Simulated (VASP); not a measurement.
# KNiF3 (Pm-3m) in VASP: a series of runs

One crystal, KNiF3, is run at these levels: LDA+U; tasks: single point.

Program: VASP 6.6.1. These are calculated values, not measurements. Logs are shortened: lines on timing, memory, paths and dates and some standing lists are left out, and cuts for length are marked.

### 1 The structure

Symmetry: Pm-3m, No. 221, cubic system. Conventional cell: a = 4.000 Å, b = 4.000 Å, c = 4.000 Å, α = 90.00°, β = 90.00°, γ = 90.00°. Around K (site symmetry m-3m) lie 12 F at 2.83 Å. Ni (site symmetry m-3m) has 6 F at 2.00 Å as nearest neighbours. Around F (site symmetry 4/mmm) lie 2 Ni at 2.00 Å.

### 2 Single point, LDA+U, collinear spin, typed start

INCAR

```
SYSTEM = KNiF3
ALGO = Normal ; EDIFF = 1E-7
ENCUT = 520 ; ISIF = 2
ISMEAR = -1 ; ISPIN = 2
LASPH = .True. ; LCHARG = .False.
LDAU = .True. ; LDAUJ = 0 0 0
LDAUL = -1 2 -1 ; LDAUPRINT = 1
LDAUTYPE = 2 ; LDAUU = 0 3 0
LMAXMIX = 4 ; LORBIT = 11
LREAL = .False. ; LWAVE = .False.
MAGMOM = 0 1.114 0 0 0 ; NBANDS = 32
NELM = 150 ; NUPDOWN = 1.114
PREC = Accurate ; SIGMA = 0.05
```

KPOINTS

```
k-points
0
Gamma
  4 4 4
  0 0 0
```

POSCAR

```
KNiF3
1.0
    4.0000000000      0.0000000000      0.0000000000
    0.0000000000      4.0000000000      0.0000000000
    0.0000000000      0.0000000000      4.0000000000
K Ni F
1 1 3
Direct
    0.0000000000      0.0000000000      0.0000000000
    0.5000000000      0.5000000000      0.5000000000
    0.5000000000      0.5000000000      0.0000000000
    0.0000000000      0.5000000000      0.5000000000
    0.5000000000      0.0000000000      0.5000000000
```

Potentials or basis: VASP PAW LDA potentials, release 64 (K_sv, Ni, F).

Started as:

```console
$ cat potpaw_LDA.64/K_sv/POTCAR potpaw_LDA.64/Ni/POTCAR potpaw_LDA.64/F/POTCAR > POTCAR
$ mpirun -np 1 vasp_std > vasp.out
```

OUTCAR:

```text
SYSTEM = KNiF3
   EDIFF = 1E-7
   ENCUT = 520
   ISIF = 2
   ISMEAR = -1
   ISPIN = 2
   LASPH = .True.
   LORBIT = 11
   LREAL = .False.
   NELM = 150
   NUPDOWN = 1.114
   PREC = Accurate

 ion  position               nearest neighbor table
   1  0.000  0.000  0.000-   3 2.83   4 2.83   5 2.83   4 2.83   5 2.83   3 2.83   4 2.83   4 2.83
                             3 2.83   5 2.83   5 2.83   3 2.83
   2  0.500  0.500  0.500-   3 2.00   4 2.00   5 2.00   3 2.00   5 2.00   4 2.00
   3  0.500  0.500  0.000-   2 2.00   2 2.00   1 2.83   1 2.83   1 2.83   1 2.83
   4  0.000  0.500  0.500-   2 2.00   2 2.00   1 2.83   1 2.83   1 2.83   1 2.83
   5  0.500  0.000  0.500-   2 2.00   2 2.00   1 2.83   1 2.83   1 2.83   1 2.83

  LATTYP: Found a simple cubic cell.
 ALAT       =     4.0000000000

  Lattice vectors:

 A1 = (   4.0000000000,   0.0000000000,   0.0000000000)
 A2 = (   0.0000000000,   4.0000000000,   0.0000000000)
 A3 = (   0.0000000000,   0.0000000000,   4.0000000000)

Analysis of symmetry for initial positions (statically):
=====================================================================
 Subroutine PRICEL returns:
 Original cell was already a primitive cell.

 Routine SETGRP: Setting up the symmetry group for a
 simple cubic supercell.

 Subroutine GETGRP returns: Found 48 space group operations
 (whereof 48 operations were pure point group operations)
 out of a pool of 48 trial point group operations.

The static configuration has the point symmetry O_h .

Analysis of symmetry for dynamics (positions and initial velocities):
=====================================================================
 Subroutine PRICEL returns:
 Original cell was already a primitive cell.

 Routine SETGRP: Setting up the symmetry group for a
 simple cubic supercell.

 Subroutine GETGRP returns: Found 48 space group operations
 (whereof 48 operations were pure point group operations)
 out of a pool of 48 trial point group operations.

The dynamic configuration has the point symmetry O_h .

Analysis of structural, dynamic, and magnetic symmetry:
[... 173 lines left out ...]
  o =  0.9748  v =  0.0000 -0.3993  0.0000  0.9168 -0.0000  0.0000  0.0000  0.0000  0.0000  0.0000      0.0000  0.0000  0.0000  0.0000  0.0000  0.0000  0.0000  0.0000  0.0000  0.0000
  o =  0.9748  v =  1.0000  0.0000  0.0000  0.0000  0.0000  0.0000  0.0000  0.0000  0.0000  0.0000      0.0000  0.0000  0.0000  0.0000  0.0000  0.0000  0.0000  0.0000  0.0000  0.0000
  o =  0.9748  v =  0.0000  0.9168 -0.0000  0.3993 -0.0000  0.0000  0.0000  0.0000  0.0000  0.0000      0.0000  0.0000  0.0000  0.0000  0.0000  0.0000  0.0000  0.0000  0.0000  0.0000

 number of electron      39.9999939 magnetization       1.1139989

 Free energy of the ion-electron system (eV)
  ---------------------------------------------------
  ext. energy  EPLUGINS =         0.00000000
  ---------------------------------------------------
  free energy    TOTEN  =       -24.04845733 eV

  energy without entropy =      -24.02646128  energy(sigma->0) =      -24.03745930

 E-fermi :   2.1304     XC(G=0): -10.7746

 val. band max:        2.1093408675   @ k =   0.5000   0.2500   0.0000
 cond. band min:       0.8845233582   @ k =   0.5000   0.2500   0.0000
 fundamental gap:     -1.2248175093
 Fermi energy:         0.8841641366

 spin component 1

 k-point     1 :       0.0000    0.0000    0.0000
  band No.  band energies     occupation
      1     -26.5088      1.00000
      2     -21.4232      1.00000
      3     -20.8007      1.00000
      4     -20.8007      1.00000
      5     -10.2469      1.00000
      6     -10.2469      1.00000
[... 339 lines left out ...]
     31      13.4707      0.00000
     32      15.4968      0.00000
 Fermi energy:         2.1303832638

 spin component 2

 k-point     1 :       0.0000    0.0000    0.0000
  band No.  band energies     occupation
      1     -26.5087      1.00000
      2     -21.3806      1.00000
      3     -20.7182      1.00000
      4     -20.7182      1.00000
      5     -10.2466      1.00000
      6     -10.2466      1.00000
[... 339 lines left out ...]
     31      13.4889      0.00000
     32      15.6046      0.00000

------------------------ aborting loop because EDIFF is reached ----------------------------------------

  FORCE on cell =-STRESS in cart. coord.  units (eV):
  Direction    XX          YY          ZZ          XY          YZ          ZX
  --------------------------------------------------------------------------------------
  -------------------------------------------------------------------------------------
  Total       -3.2865417     -3.2865417     -3.2865417     -0.0000000     -0.0000000      0.0000000
  in kB      -82.2753526    -82.2753526    -82.2753526     -0.0000000     -0.0000000      0.0000000
  external PRESSURE =     -82.2753526 kB  Pullay stress =       0.0000000 kB

 VOLUME and BASIS-vectors are now :
 -----------------------------------------------------------------------------
  energy-cutoff  :      520.00
  volume of cell :       64.00
      direct lattice vectors                 reciprocal lattice vectors
     4.000000000  0.000000000  0.000000000     0.250000000  0.000000000  0.000000000
     0.000000000  4.000000000  0.000000000     0.000000000  0.250000000  0.000000000
     0.000000000  0.000000000  4.000000000     0.000000000  0.000000000  0.250000000

 POSITION                                       TOTAL-FORCE (eV/Angst)
 -----------------------------------------------------------------------------------
      0.00000      0.00000      0.00000         0.000000      0.000000      0.000000
      2.00000      2.00000      2.00000         0.000000      0.000000      0.000000
      2.00000      2.00000      0.00000         0.000000      0.000000      0.000000
      0.00000      2.00000      2.00000         0.000000      0.000000      0.000000
      2.00000      0.00000      2.00000         0.000000      0.000000      0.000000
 -----------------------------------------------------------------------------------
    total drift:                                0.000000      0.000000     -0.000000

  FREE ENERGIE OF THE ION-ELECTRON SYSTEM (eV)
  ---------------------------------------------------
  free  energy   TOTEN  =       -24.0484573287 eV

  energy  without entropy=      -24.0264612761  energy(sigma->0) =      -24.03745930

 total charge

# of ion       s       p       d       tot
------------------------------------------
    1        1.952   5.566   0.026   7.544
    2        0.293   0.384   8.308   8.985
    3        1.725   4.319   0.000   6.044
    4        1.725   4.319   0.000   6.044
    5        1.725   4.319   0.000   6.044
--------------------------------------------------
tot          7.420  18.906   8.334  34.661

 magnetization (x)

# of ion       s       p       d       tot
------------------------------------------
    1       -0.000  -0.000  -0.000  -0.000
    2        0.007   0.011   1.037   1.055
    3        0.003   0.015   0.000   0.018
    4        0.003   0.015   0.000   0.018
    5        0.003   0.015   0.000   0.018
--------------------------------------------------
tot          0.016   0.056   1.037   1.109
```

stdout:

```text
POSCAR found type information on POSCAR K NiF
 POSCAR found :  3 types and       5 ions
 scaLAPACK will be used
 LDA part: xc-table for (Slater(with rela. corr.)+CA(PZ))
 , standard interpolation
 POSCAR, INCAR and KPOINTS ok, starting setup
 FFT: planning ... GRIDC
 FFT: planning ... GRID_SOFT
 FFT: planning ... GRID
 WAVECAR not read
 entering main loop
```

Run time: 44 s. Hardware: 1 thread of Intel Xeon Platinum 8259CL at 2.50GHz (Skylake/Cascade Lake), shared host; peak memory 0.17 GiB.

Results:

```
Free energy                                           : -24.0485 eV
Pressure                                              : -8.2 GPa
Net moment                                            : 1.11 μB per cell
Site moments                                          : K -0.00; Ni +1.05; F +0.02 μB
Valence electrons inside the program's atomic spheres : K 7.54; Ni 8.98; F 6.04
```

Eigenvalues of the final occupation matrices:
```csv
site,spin,trace,eigenvalues
site 2 d,1,4.69,0.88 0.88 0.97 0.97 0.97
site 2 d,2,3.65,0.36 0.36 0.97 0.97 0.97
```

Caveat: the k mesh is coarse (spacing up to 0.39 Å⁻¹), so the values aren't converged; the total moment is fixed, so each spin has its own Fermi level; a cell with one magnetic atom can't hold antiferromagnetic order, which such compounds often take.

### 3 Single point, LDA+U, collinear spin, typed start

INCAR

```
SYSTEM = KNiF3
  PREC = Accurate
  ENCUT = 520
  EDIFF = 1E-6
  ISMEAR = -1
  SIGMA = 0.05
  LREAL = .False.
  LASPH = .True.
  NELM = 150
  ALGO = Normal
  ISIF = 2
  LWAVE = .False.
  LCHARG = .False.
  ISPIN = 2
  MAGMOM = 0 2.6 0 0 0
  LORBIT = 11
  NUPDOWN = 2.6
  LMAXMIX = 4
  LDAU = .True.
  LDAUTYPE = 2
  LDAUL = -1 2 -1
  LDAUU = 0 3 0
  LDAUJ = 0 0 0
  LDAUPRINT = 1
  NBANDS = 32
```

KPOINTS

```
regular mesh
0
Gamma
  4 4 4
  0 0 0
```

POSCAR is that of step 2.

Potentials or basis: VASP PAW LDA potentials, release 64 (K_sv, Ni, F).

Started as:

```console
$ cat potpaw_LDA.64/K_sv/POTCAR potpaw_LDA.64/Ni/POTCAR potpaw_LDA.64/F/POTCAR > POTCAR
$ mpirun -np 1 vasp_std > vasp.out
```

OUTCAR:

```text
SYSTEM = KNiF3
   PREC = Accurate
   ENCUT = 520
   EDIFF = 1E-6
   ISMEAR = -1
   LREAL = .False.
   LASPH = .True.
   NELM = 150
   ISIF = 2
   ISPIN = 2
   LORBIT = 11
   NUPDOWN = 2.6

 ion  position               nearest neighbor table
   1  0.000  0.000  0.000-   3 2.83   4 2.83   5 2.83   4 2.83   5 2.83   3 2.83   4 2.83   4 2.83
                             3 2.83   5 2.83   5 2.83   3 2.83
   2  0.500  0.500  0.500-   3 2.00   4 2.00   5 2.00   3 2.00   5 2.00   4 2.00
   3  0.500  0.500  0.000-   2 2.00   2 2.00   1 2.83   1 2.83   1 2.83   1 2.83
   4  0.000  0.500  0.500-   2 2.00   2 2.00   1 2.83   1 2.83   1 2.83   1 2.83
   5  0.500  0.000  0.500-   2 2.00   2 2.00   1 2.83   1 2.83   1 2.83   1 2.83

  LATTYP: Found a simple cubic cell.
 ALAT       =     4.0000000000

  Lattice vectors:

 A1 = (   4.0000000000,   0.0000000000,   0.0000000000)
 A2 = (   0.0000000000,   4.0000000000,   0.0000000000)
 A3 = (   0.0000000000,   0.0000000000,   4.0000000000)

Analysis of symmetry for initial positions (statically):
=====================================================================
 Subroutine PRICEL returns:
 Original cell was already a primitive cell.

 Routine SETGRP: Setting up the symmetry group for a
 simple cubic supercell.

 Subroutine GETGRP returns: Found 48 space group operations
 (whereof 48 operations were pure point group operations)
 out of a pool of 48 trial point group operations.

The static configuration has the point symmetry O_h .

Analysis of symmetry for dynamics (positions and initial velocities):
=====================================================================
 Subroutine PRICEL returns:
 Original cell was already a primitive cell.

 Routine SETGRP: Setting up the symmetry group for a
 simple cubic supercell.

 Subroutine GETGRP returns: Found 48 space group operations
 (whereof 48 operations were pure point group operations)
 out of a pool of 48 trial point group operations.

The dynamic configuration has the point symmetry O_h .

Analysis of structural, dynamic, and magnetic symmetry:
=====================================================================
 Subroutine PRICEL returns:
 Original cell was already a primitive cell.

 Routine SETGRP: Setting up the symmetry group for a
 simple cubic supercell.

 Subroutine GETGRP returns: Found 48 space group operations
 (whereof 48 operations were pure point group operations)
 out of a pool of 48 trial point group operations.

The overall configuration has the point symmetry O_h .

 Subroutine INISYM returns: Found 48 space group operations
 (whereof 48 operations are pure point group operations),
 and found     1 'primitive' translations

----------------------------------------------------------------------------------------

[... 139 lines left out ...]
  0.9049  0.0000  0.0000 -0.0000  0.0000
  0.0000  0.9049  0.0000 -0.0000 -0.0000
  0.0000  0.0000  0.1751  0.0000 -0.0000
 -0.0000 -0.0000  0.0000  0.9049  0.0000
  0.0000 -0.0000 -0.0000  0.0000  0.1751

 occupancies and eigenvectors

  o =  0.1751  v =  0.0000  0.0000  0.0000  0.0000  0.0000  0.0000  0.0000 -1.0000  0.0000 -0.0046      0.0000  0.0000  0.0000  0.0000  0.0000  0.0000  0.0000  0.0000  0.0000  0.0000
  o =  0.1751  v =  0.0000  0.0000  0.0000  0.0000  0.0000  0.0000 -0.0000 -0.0046 -0.0000  1.0000      0.0000  0.0000  0.0000  0.0000  0.0000  0.0000  0.0000  0.0000  0.0000  0.0000
  o =  0.9049  v =  0.0000  0.0000  0.0000  0.0000  0.0000  1.0000  0.0000  0.0000  0.0000  0.0000      0.0000  0.0000  0.0000  0.0000  0.0000  0.0000  0.0000  0.0000  0.0000  0.0000
  o =  0.9049  v =  0.0000  0.0000  0.0000  0.0000  0.0000  0.0000  0.0024  0.0000 -1.0000 -0.0000      0.0000  0.0000  0.0000  0.0000  0.0000  0.0000  0.0000  0.0000  0.0000  0.0000
  o =  0.9049  v =  0.0000  0.0000  0.0000  0.0000  0.0000  0.0000 -1.0000 -0.0000 -0.0024 -0.0000      0.0000  0.0000  0.0000  0.0000  0.0000  0.0000  0.0000  0.0000  0.0000  0.0000
  o =  0.9786  v =  0.0000  0.5036  0.0000  0.8639 -0.0000  0.0000  0.0000  0.0000  0.0000  0.0000      0.0000  0.0000  0.0000  0.0000  0.0000  0.0000  0.0000  0.0000  0.0000  0.0000
  o =  0.9786  v =  0.0000 -0.8639 -0.0000  0.5036  0.0000  0.0000  0.0000  0.0000  0.0000  0.0000      0.0000  0.0000  0.0000  0.0000  0.0000  0.0000  0.0000  0.0000  0.0000  0.0000
  o =  0.9786  v =  1.0000  0.0000  0.0000  0.0000  0.0000  0.0000  0.0000  0.0000  0.0000  0.0000      0.0000  0.0000  0.0000  0.0000  0.0000  0.0000  0.0000  0.0000  0.0000  0.0000
  o =  1.0280  v =  0.0000  0.0000 -0.9999  0.0000 -0.0157  0.0000  0.0000  0.0000  0.0000  0.0000      0.0000  0.0000  0.0000  0.0000  0.0000  0.0000  0.0000  0.0000  0.0000  0.0000
  o =  1.0280  v =  0.0000  0.0000 -0.0157  0.0000  0.9999  0.0000  0.0000  0.0000  0.0000  0.0000      0.0000  0.0000  0.0000  0.0000  0.0000  0.0000  0.0000  0.0000  0.0000  0.0000

 number of electron      39.9999939 magnetization       2.5999982

 Free energy of the ion-electron system (eV)
  ---------------------------------------------------
  ext. energy  EPLUGINS =         0.00000000
  ---------------------------------------------------
  free energy    TOTEN  =       -22.76214148 eV

  energy without entropy =      -22.73170150  energy(sigma->0) =      -22.74692149

 E-fermi :  -0.5790     XC(G=0): -10.8197

 val. band max:        6.5446719732   @ k =   0.2500   0.2500   0.0000
 cond. band min:      -0.5475834539   @ k =   0.5000   0.5000   0.2500
 fundamental gap:     -7.0922554271
 Fermi energy:         6.9505504681

 spin component 1

 k-point     1 :       0.0000    0.0000    0.0000
  band No.  band energies     occupation
      1     -26.2405      1.00000
      2     -21.5045      1.00000
      3     -20.8957      1.00000
      4     -20.8957      1.00000
      5      -9.9950      1.00000
      6      -9.9950      1.00000
[... 339 lines left out ...]
     31      13.4662      0.00000
     32      15.2398      0.00000
 Fermi energy:        -0.5789552843

 spin component 2

 k-point     1 :       0.0000    0.0000    0.0000
  band No.  band energies     occupation
      1     -26.2215      1.00000
      2     -21.2587      1.00000
      3     -20.5723      1.00000
      4     -20.5723      1.00000
      5      -9.9710      1.00000
      6      -9.9710      1.00000
[... 339 lines left out ...]
     31      13.6373      0.00000
     32      15.5206      0.00000

------------------------ aborting loop because EDIFF is reached ----------------------------------------

  FORCE on cell =-STRESS in cart. coord.  units (eV):
  Direction    XX          YY          ZZ          XY          YZ          ZX
  --------------------------------------------------------------------------------------
  -------------------------------------------------------------------------------------
  Total       -0.9851025     -0.9851025     -0.9851025      0.0000000      0.0000000      0.0000000
  in kB      -24.6610758    -24.6610758    -24.6610758      0.0000000      0.0000000      0.0000000
  external PRESSURE =     -24.6610758 kB  Pullay stress =       0.0000000 kB

 VOLUME and BASIS-vectors are now :
 -----------------------------------------------------------------------------
  energy-cutoff  :      520.00
  volume of cell :       64.00
      direct lattice vectors                 reciprocal lattice vectors
     4.000000000  0.000000000  0.000000000     0.250000000  0.000000000  0.000000000
     0.000000000  4.000000000  0.000000000     0.000000000  0.250000000  0.000000000
     0.000000000  0.000000000  4.000000000     0.000000000  0.000000000  0.250000000

 POSITION                                       TOTAL-FORCE (eV/Angst)
 -----------------------------------------------------------------------------------
      0.00000      0.00000      0.00000         0.000000      0.000000      0.000000
      2.00000      2.00000      2.00000         0.000000      0.000000      0.000000
      2.00000      2.00000      0.00000         0.000000      0.000000      0.000000
      0.00000      2.00000      2.00000         0.000000      0.000000      0.000000
      2.00000      0.00000      2.00000         0.000000      0.000000      0.000000
 -----------------------------------------------------------------------------------
    total drift:                                0.000000      0.000000     -0.000000

  FREE ENERGIE OF THE ION-ELECTRON SYSTEM (eV)
  ---------------------------------------------------
  free  energy   TOTEN  =       -22.7621414764 eV

  energy  without entropy=      -22.7317015049  energy(sigma->0) =      -22.74692149

 total charge

# of ion       s       p       d       tot
------------------------------------------
    1        1.963   5.564   0.026   7.553
    2        0.378   0.409   8.033   8.820
    3        1.732   4.320   0.000   6.052
    4        1.732   4.320   0.000   6.052
    5        1.732   4.320   0.000   6.052
--------------------------------------------------
tot          7.539  18.933   8.059  34.531

 magnetization (x)

# of ion       s       p       d       tot
------------------------------------------
    1        0.011   0.004   0.001   0.016
    2        0.087   0.022   1.926   2.035
    3        0.017   0.111   0.000   0.127
    4        0.017   0.111   0.000   0.127
    5        0.017   0.111   0.000   0.127
--------------------------------------------------
tot          0.148   0.358   1.927   2.433
```

Wall time 50 s (1 thread of Intel Xeon Platinum 8259CL at 2.50GHz (Skylake/Cascade Lake), shared host); peak memory 0.17 GiB.

Results:

| Quantity | Value |
| --- | --- |
| Free energy | -22.7621 eV |
| Pressure | -2.5 GPa |
| Net moment | 2.60 μB per cell |
| Site moments | K +0.02; Ni +2.04; F +0.13 μB |
| Valence electrons inside the program's atomic spheres | K 7.55; Ni 8.82; F 6.05 |

Eigenvalues of the final occupation matrices:
```tsv
site	spin	trace	eigenvalues
site 2 d	1	4.99	0.98 0.98 0.98 1.03 1.03
site 2 d	2	3.06	0.18 0.18 0.90 0.90 0.90
```

Caveat: the k mesh is coarse (spacing up to 0.39 Å⁻¹), so the values aren't converged; the total moment is fixed, so each spin has its own Fermi level; a cell with one magnetic atom can't hold antiferromagnetic order, which such compounds often take. The state reached can hang on the start; a lower one may exist.
